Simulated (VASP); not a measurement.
# BaIrO3 (Pm-3m) in VASP: notebook

The runs below take BaIrO3 through electric field gradients, with PBEsol, r2SCAN.

Everything below comes from runs of VASP 6.6.1. Logs are shortened: lines on timing, memory, paths and dates and some standing lists are left out, and cuts for length are marked.

## (1) The cell of the first run

Symmetry: Pm-3m, No. 221, cubic system. Conventional cell: a = 4.101 Å, b = 4.101 Å, c = 4.101 Å, α = 90.00°, β = 90.00°, γ = 90.00°. Ba (site symmetry m-3m) has 12 O at 2.90 Å and 8 Ir at 3.55 Å within 3.8 Å. Ir (site symmetry m-3m) has 6 O at 2.05 Å within 2.7 Å. Within 2.7 Å of O (site symmetry 4/mmm) lie 2 Ir at 2.05 Å.

## (2) Electric field gradients, PBEsol

Contents of INCAR:

```
SYSTEM = BaIrO3
PREC = Accurate
ENCUT = 520
EDIFF = 1E-8
ISMEAR = -1
SIGMA = 0.05
LREAL = .FALSE.
LASPH = .TRUE.
NELM = 60
ALGO = Normal
ISIF = 2
LWAVE = .FALSE.
LCHARG = .FALSE.
GGA = PS
LEFG = .TRUE.
NBANDS = 26
```

Contents of KPOINTS:

```
Automatic mesh
0
G
  7 7 7
  0 0 0
```

Contents of POSCAR:

```
BaIrO3
1.0
    4.1009000000      0.0000000000      0.0000000000
    0.0000000000      4.1009000000      0.0000000000
    0.0000000000      0.0000000000      4.1009000000
Ba Ir O
1 1 3
Direct
    0.5000000000      0.5000000000      0.5000000000
    0.0000000000      0.0000000000      0.0000000000
    0.5000000000      0.0000000000      0.0000000000
    0.0000000000      0.5000000000      0.0000000000
    0.0000000000      0.0000000000      0.5000000000
```

Potentials or basis: VASP PAW PBE potentials, release 64 (Ba_sv, Ir, O).

Started as:

```bash
cat potpaw_PBE.64/Ba_sv/POTCAR potpaw_PBE.64/Ir/POTCAR potpaw_PBE.64/O/POTCAR > POTCAR
mpirun -np 1 vasp_std > vasp.out
```

OUTCAR:

```text
SYSTEM = BaIrO3
   PREC = Accurate
   ENCUT = 520
   EDIFF = 1E-8
   ISMEAR = -1
   LREAL = .FALSE.
   LASPH = .TRUE.
   NELM = 60
   ISIF = 2
   GGA = PS

 ion  position               nearest neighbor table
   1  0.500  0.500  0.500-   3 2.90   4 2.90   5 2.90   3 2.90   4 2.90   3 2.90   5 2.90   3 2.90
                             4 2.90   5 2.90   4 2.90   5 2.90   2 3.55   2 3.55   2 3.55   2 3.55
   2  0.000  0.000  0.000-   3 2.05   4 2.05   5 2.05   5 2.05   4 2.05   3 2.05   1 3.55   1 3.55
                             1 3.55   1 3.55   1 3.55   1 3.55   1 3.55   1 3.55
   3  0.500  0.000  0.000-   2 2.05   2 2.05   1 2.90   1 2.90   1 2.90   1 2.90
   4  0.000  0.500  0.000-   2 2.05   2 2.05   1 2.90   1 2.90   1 2.90   1 2.90
   5  0.000  0.000  0.500-   2 2.05   2 2.05   1 2.90   1 2.90   1 2.90   1 2.90

  LATTYP: Found a simple cubic cell.
 ALAT       =     4.1009000000

  Lattice vectors:

 A1 = (   4.1009000000,   0.0000000000,   0.0000000000)
 A2 = (   0.0000000000,   4.1009000000,   0.0000000000)
 A3 = (   0.0000000000,   0.0000000000,   4.1009000000)

Analysis of symmetry for initial positions (statically):
=====================================================================
 Subroutine PRICEL returns:
 Original cell was already a primitive cell.

 Routine SETGRP: Setting up the symmetry group for a
 simple cubic supercell.

 Subroutine GETGRP returns: Found 48 space group operations
 (whereof 48 operations were pure point group operations)
 out of a pool of 48 trial point group operations.

The static configuration has the point symmetry O_h .

Analysis of symmetry for dynamics (positions and initial velocities):
=====================================================================
 Subroutine PRICEL returns:
 Original cell was already a primitive cell.

 Routine SETGRP: Setting up the symmetry group for a
 simple cubic supercell.

 Subroutine GETGRP returns: Found 48 space group operations
 (whereof 48 operations were pure point group operations)
 out of a pool of 48 trial point group operations.

The dynamic configuration has the point symmetry O_h .

 Subroutine INISYM returns: Found 48 space group operations
 (whereof 48 operations are pure point group operations),
 and found     1 'primitive' translations

----------------------------------------------------------------------------------------

                                     Primitive cell

  volume of cell :      68.9664

  direct lattice vectors                    reciprocal lattice vectors
     4.100900000  0.000000000  0.000000000     0.243848911  0.000000000  0.000000000
     0.000000000  4.100900000  0.000000000     0.000000000  0.243848911  0.000000000
     0.000000000  0.000000000  4.100900000     0.000000000  0.000000000  0.243848911

  length of vectors
     4.100900000  4.100900000  4.100900000     0.243848911  0.243848911  0.243848911

  position of ions in fractional coordinates (direct lattice)
     0.500000000  0.500000000  0.500000000
     0.000000000  0.000000000  0.000000000
     0.500000000  0.000000000  0.000000000
     0.000000000  0.500000000  0.000000000
     0.000000000  0.000000000  0.500000000

  ion indices of the primitive-cell ions
   primitive index   ion index
                 1           1
                 2           2
                 3           3
                 4           4
                 5           5

----------------------------------------------------------------------------------------

 KPOINTS: Automatic mesh

Automatic generation of k-mesh.
 Grid dimensions read from file:
 generate k-points for:    7    7    7

 Generating k-lattice:

  Cartesian coordinates                     Fractional coordinates (reciprocal lattice)
     0.034835559  0.000000000  0.000000000     0.142857143  0.000000000  0.000000000
     0.000000000  0.034835559  0.000000000     0.000000000  0.142857143  0.000000000
     0.000000000  0.000000000  0.034835559     0.000000000  0.000000000  0.142857143

  Length of vectors
     0.034835559  0.034835559  0.034835559

  Shift w.r.t. Gamma in fractional coordinates (k-lattice)
     0.000000000  0.000000000  0.000000000

 Subroutine IBZKPT returns following result:
 ===========================================

 Found     20 irreducible k-points:

 Following reciprocal coordinates:
            Coordinates               Weight
  0.000000  0.000000  0.000000      1.000000
  0.142857  0.000000  0.000000      6.000000
  0.285714  0.000000  0.000000      6.000000
  0.428571  0.000000  0.000000      6.000000
  0.142857  0.142857  0.000000     12.000000
  0.285714  0.142857  0.000000     24.000000
[... 12 lines left out ...]
  0.428571  0.428571  0.285714     24.000000
  0.428571  0.428571  0.428571      8.000000
   k-points           NKPTS =     20   k-points in BZ     NKDIM =     20   number of bands    NBANDS=     26
   number of dos      NEDOS =    301   number of ions     NIONS =      5
   total plane-waves  NPLWV =  27000
   dimension x,y,z NGX =    30 NGY =   30 NGZ =   30
   dimension x,y,z NGXF=    60 NGYF=   60 NGZF=   60
   ions per type =               1   1   3
   NGX,Y,Z   is equivalent  to a cutoff of  12.16, 12.16, 12.16 a.u.
   NGXF,Y,Z  is equivalent  to a cutoff of  24.32, 24.32, 24.32 a.u.
 SYSTEM =  BaIrO3
   PREC   = accura    normal or accurate (medium, high low for compatibility)
   ISTART =      0    job   : 0-new  1-cont  2-samecut
   ICHARG =      2    charge: 1-file 2-atom 10-const
   ISPIN  =      1    spin polarized calculation?
   LNONCOLLINEAR =      F non collinear calculations
   LSORBIT =      F    spin-orbit coupling
   LASPH  =      T    aspherical Exc in radial PAW
   ENCUT  =  520.0 eV  38.22 Ry    6.18 a.u.   7.62  7.62  7.62*2*pi/ulx,y,z
   NELM   =     60;   NELMIN=  2; NELMDL= -5     # of ELM steps
   EDIFF  = 0.1E-07   stopping-criterion for ELM
   LREAL  =      F    real-space projection
   EDIFFG = 0.1E-06   stopping-criterion for IOM
   NSW    =      0    number of steps for IOM
   IBRION =     -1    ionic relax: 0-MD 1-quasi-New 2-CG
   NFREE  =      0    steps in history (QN), initial steepest desc. (CG)
   ISIF   =      2    stress and relaxation
   ISYM   =      2    0-nonsym 1-usesym 2-fastsym
   POTIM  = 0.5000    time-step for ionic-motion
   TEBEG  =    0.0;   TEEND  =   0.0 temperature during run
   PSTRESS=    0.0 pullay stress
   NELECT =      37.0000    total number of electrons
   NUPDOWN=      -1.0000    fix difference up-down
   EMIN   =  10.00;   EMAX   =-10.00  energy-range for DOS
   EFERMI =   0.00;   METHOD = LEGACY
   ISMEAR =    -1;   SIGMA  =   0.05  broadening in eV -4-tet -1-fermi 0-gaus
   EFERMI_NEDOS =   21; number of points for ismear=-14 and -15
   IALGO  =     38    algorithm
   IMIX   =      4    mixing-type and parameters
     AMIX     =   0.40;   BMIX     =  1.00
     AMIX_MAG =   1.60;   BMIX_MAG =  1.00
  volume/ion in A,a.u.               =      13.79        93.08
  Fermi-wavevector in a.u.,A,eV,Ry     =   1.330239  2.513787 24.075983  1.769535
  Thomas-Fermi vector in A             =   2.459341
   LORBIT       =      0    0 simple, 1 ext, 2 COOP (PROOUT), +10 PAW based schemes
   GGA     = PS    functional components
   LHFCALC =     F    Hartree Fock is set to
   AEXX    =    0.0000 exact exchange contribution
   IVDW    =     0    specifies the selected vdW correction
   LEPSILON=     F    determine dielectric tensor
   LRPA    =     F    only Hartree local field effects (RPA)
 non-spin polarized calculation
  energy-cutoff  :      520.00
  volume of cell :       68.97
 maximum number of plane-waves:      1873
   NGX = 15   NGY = 15   NGZ = 15

 number of electron      36.9999984 magnetization

 Free energy of the ion-electron system (eV)
  ---------------------------------------------------
  ext. energy  EPLUGINS =         0.00000000
  ---------------------------------------------------
  free energy    TOTEN  =       -35.16030770 eV

  energy without entropy =      -35.11409303  energy(sigma->0) =      -35.13720036

 E-fermi :   4.5059     XC(G=0): -11.4533

 val. band max:        4.4947943463   @ k =   0.4286   0.2857   0.1429
 cond. band min:       4.5357173719   @ k =   0.2857   0.1429   0.0000
 fundamental gap:      0.0409230257
 Fermi energy:         4.5058968722

 k-point     1 :       0.0000    0.0000    0.0000
  band No.  band energies     occupation
      1     -21.8660      2.00000
      2     -14.3667      2.00000
      3     -13.6135      2.00000
      4     -13.6135      2.00000
      5      -7.0296      2.00000
      6      -7.0296      2.00000
[... 18 lines left out ...]
     25      11.2740      0.00000
     26      11.2740      0.00000

 k-point     2 :       0.1429    0.0000    0.0000
  band No.  band energies     occupation
      1     -21.8499      2.00000
      2     -14.3550      2.00000
      3     -13.6083      2.00000
      4     -13.5853      2.00000
      5      -7.0064      2.00000
      6      -7.0064      2.00000
[... 18 lines left out ...]
     25      11.1983      0.00000
     26      11.4491      0.00000

 k-point     3 :       0.2857    0.0000    0.0000
  band No.  band energies     occupation
      1     -21.8131      2.00000
      2     -14.3780      2.00000
      3     -13.5969      2.00000
      4     -13.4553      2.00000
      5      -6.9533      2.00000
      6      -6.9532      2.00000
[... 456 lines left out ...]
 k-point    19 :       0.4286    0.4286    0.2857
  band No.  band energies     occupation
      1     -21.6928      2.00000
      2     -13.6267      2.00000
      3     -13.3723      2.00000
      4     -13.3699      2.00000
      5      -7.4399      2.00000
      6      -7.4195      2.00000
[... 18 lines left out ...]
     25      11.7017      0.00000
     26      12.7391      0.00000

 k-point    20 :       0.4286    0.4286    0.4286
  band No.  band energies     occupation
      1     -21.6754      2.00000
      2     -13.4072      2.00000
      3     -13.3300      2.00000
      4     -13.3300      2.00000
      5      -7.5940      2.00000
      6      -7.5940      2.00000
[... 18 lines left out ...]
     25      12.6156      0.00000
     26      12.6156      0.00000

------------------------ aborting loop because EDIFF is reached ----------------------------------------

  FORCE on cell =-STRESS in cart. coord.  units (eV):
  Direction    XX          YY          ZZ          XY          YZ          ZX
  --------------------------------------------------------------------------------------
  -------------------------------------------------------------------------------------
  Total       -3.8451662     -3.8451662     -3.8451662     -0.0000000      0.0000000     -0.0000000
  in kB      -89.3281133    -89.3281133    -89.3281133     -0.0000000      0.0000000     -0.0000000
  external PRESSURE =     -89.3281133 kB  Pullay stress =       0.0000000 kB

 VOLUME and BASIS-vectors are now :
 -----------------------------------------------------------------------------
  energy-cutoff  :      520.00
  volume of cell :       68.97
      direct lattice vectors                 reciprocal lattice vectors
     4.100900000  0.000000000  0.000000000     0.243848911  0.000000000  0.000000000
     0.000000000  4.100900000  0.000000000     0.000000000  0.243848911  0.000000000
     0.000000000  0.000000000  4.100900000     0.000000000  0.000000000  0.243848911

 POSITION                                       TOTAL-FORCE (eV/Angst)
 -----------------------------------------------------------------------------------
      2.05045      2.05045      2.05045         0.000000      0.000000      0.000000
      0.00000      0.00000      0.00000         0.000000      0.000000      0.000000
      2.05045      0.00000      0.00000         0.000000      0.000000      0.000000
      0.00000      2.05045      0.00000         0.000000      0.000000      0.000000
      0.00000      0.00000      2.05045         0.000000      0.000000      0.000000
 -----------------------------------------------------------------------------------
    total drift:                                0.000000     -0.000000      0.000000

  FREE ENERGIE OF THE ION-ELECTRON SYSTEM (eV)
  ---------------------------------------------------
  free  energy   TOTEN  =       -35.1603077002 eV

  energy  without entropy=      -35.1140930250  energy(sigma->0) =      -35.13720036

 Electric field gradients (V/A^2)
---------------------------------------------------------------------
 ion       V_xx      V_yy      V_zz      V_xy      V_xz      V_yz
---------------------------------------------------------------------
   1      -0.000    -0.000    -0.000     0.000     0.000    -0.000
   2      -0.000    -0.000    -0.000    -0.000    -0.000     0.000
   3     156.160   -78.080   -78.080    -0.000    -0.000     0.000
   4     -78.080   156.160   -78.080    -0.000    -0.000     0.000
   5     -78.080   -78.080   156.160     0.000     0.000    -0.000
---------------------------------------------------------------------

 Electric field gradients after diagonalization (V/A^2)
 (convention: |V_zz| > |V_xx| > |V_yy|)
----------------------------------------------------------------------
 ion       V_xx      V_yy      V_zz     asymmetry (V_yy - V_xx)/ V_zz
----------------------------------------------------------------------
   1      -0.000    -0.000    -0.000      -0.264
   2      -0.000    -0.000    -0.000      -0.107
   3     -78.080   -78.080   156.160       0.000
   4     -78.080   -78.080   156.160       0.000
   5     -78.080   -78.080   156.160       0.000
----------------------------------------------------------------------

           NMR quadrupolar parameters

 Cq : quadrupolar parameter    Cq=e*Q*V_zz/h
 eta: asymmetry parameters     (V_yy - V_xx)/ V_zz
 Q  : nuclear electric quadrupole moment in mb (millibarn)
----------------------------------------------------------------------
 ion       Cq(MHz)       eta       Q (mb)
----------------------------------------------------------------------
   1      -0.000      -0.264       1.000
   2      -0.000      -0.107       1.000
   3       0.378       0.000       1.000
   4       0.378       0.000       1.000
   5       0.378       0.000       1.000
----------------------------------------------------------------------
```

Wall time 35 s (1 thread of AMD EPYC 7R13 (Zen 3), shared host); peak memory 0.16 GiB.

What came out:

| Item | Value |
| --- | --- |
| Free energy | -35.1603 eV |
| Pressure | -8.9 GPa |
| Band gap on the k mesh | zero (an odd number of electrons rules out a gap without spin polarisation) |
| Largest electric field gradient by atom | Ba -0.0; Ir -0.0; O +156.2 V/Å² |

Levels at points of the mesh, in eV from the Fermi level:
| k point | band 16 | band 17 | band 18 | band 19 | band 20 | band 21 | band 22 | band 23 |
| --- | --- | --- | --- | --- | --- | --- | --- | --- |
| (0.00, 0.00, 0.00) | -2.70 | -2.11 | -2.11 | -2.11 | -0.55 | -0.55 | 3.41 | 3.41 |

Electric field gradients, principal values (V/Å²):
```tsv
atom	least	middle	greatest (by size)
1 Ba	0.000	0.000	0.000
2 Ir	0.000	0.000	0.000
3 O	-78.080	-78.080	156.160
4 O	-78.080	-78.080	156.160
5 O	-78.080	-78.080	156.160
```

Caveat: the cell stands under tension; without QUAD_EFG the Cq values of the log hold for a quadrupole moment of 1 mb, not for the nuclei; the PAW data sets were made with another functional, which shifts forces and pressure a little; spin-orbit coupling is left out, which moves the levels of the heavy elements; an odd number of electrons without spin polarisation forces a metal; a magnetic or distorted state may lie lower.

(Continued in part 2 of 2.)
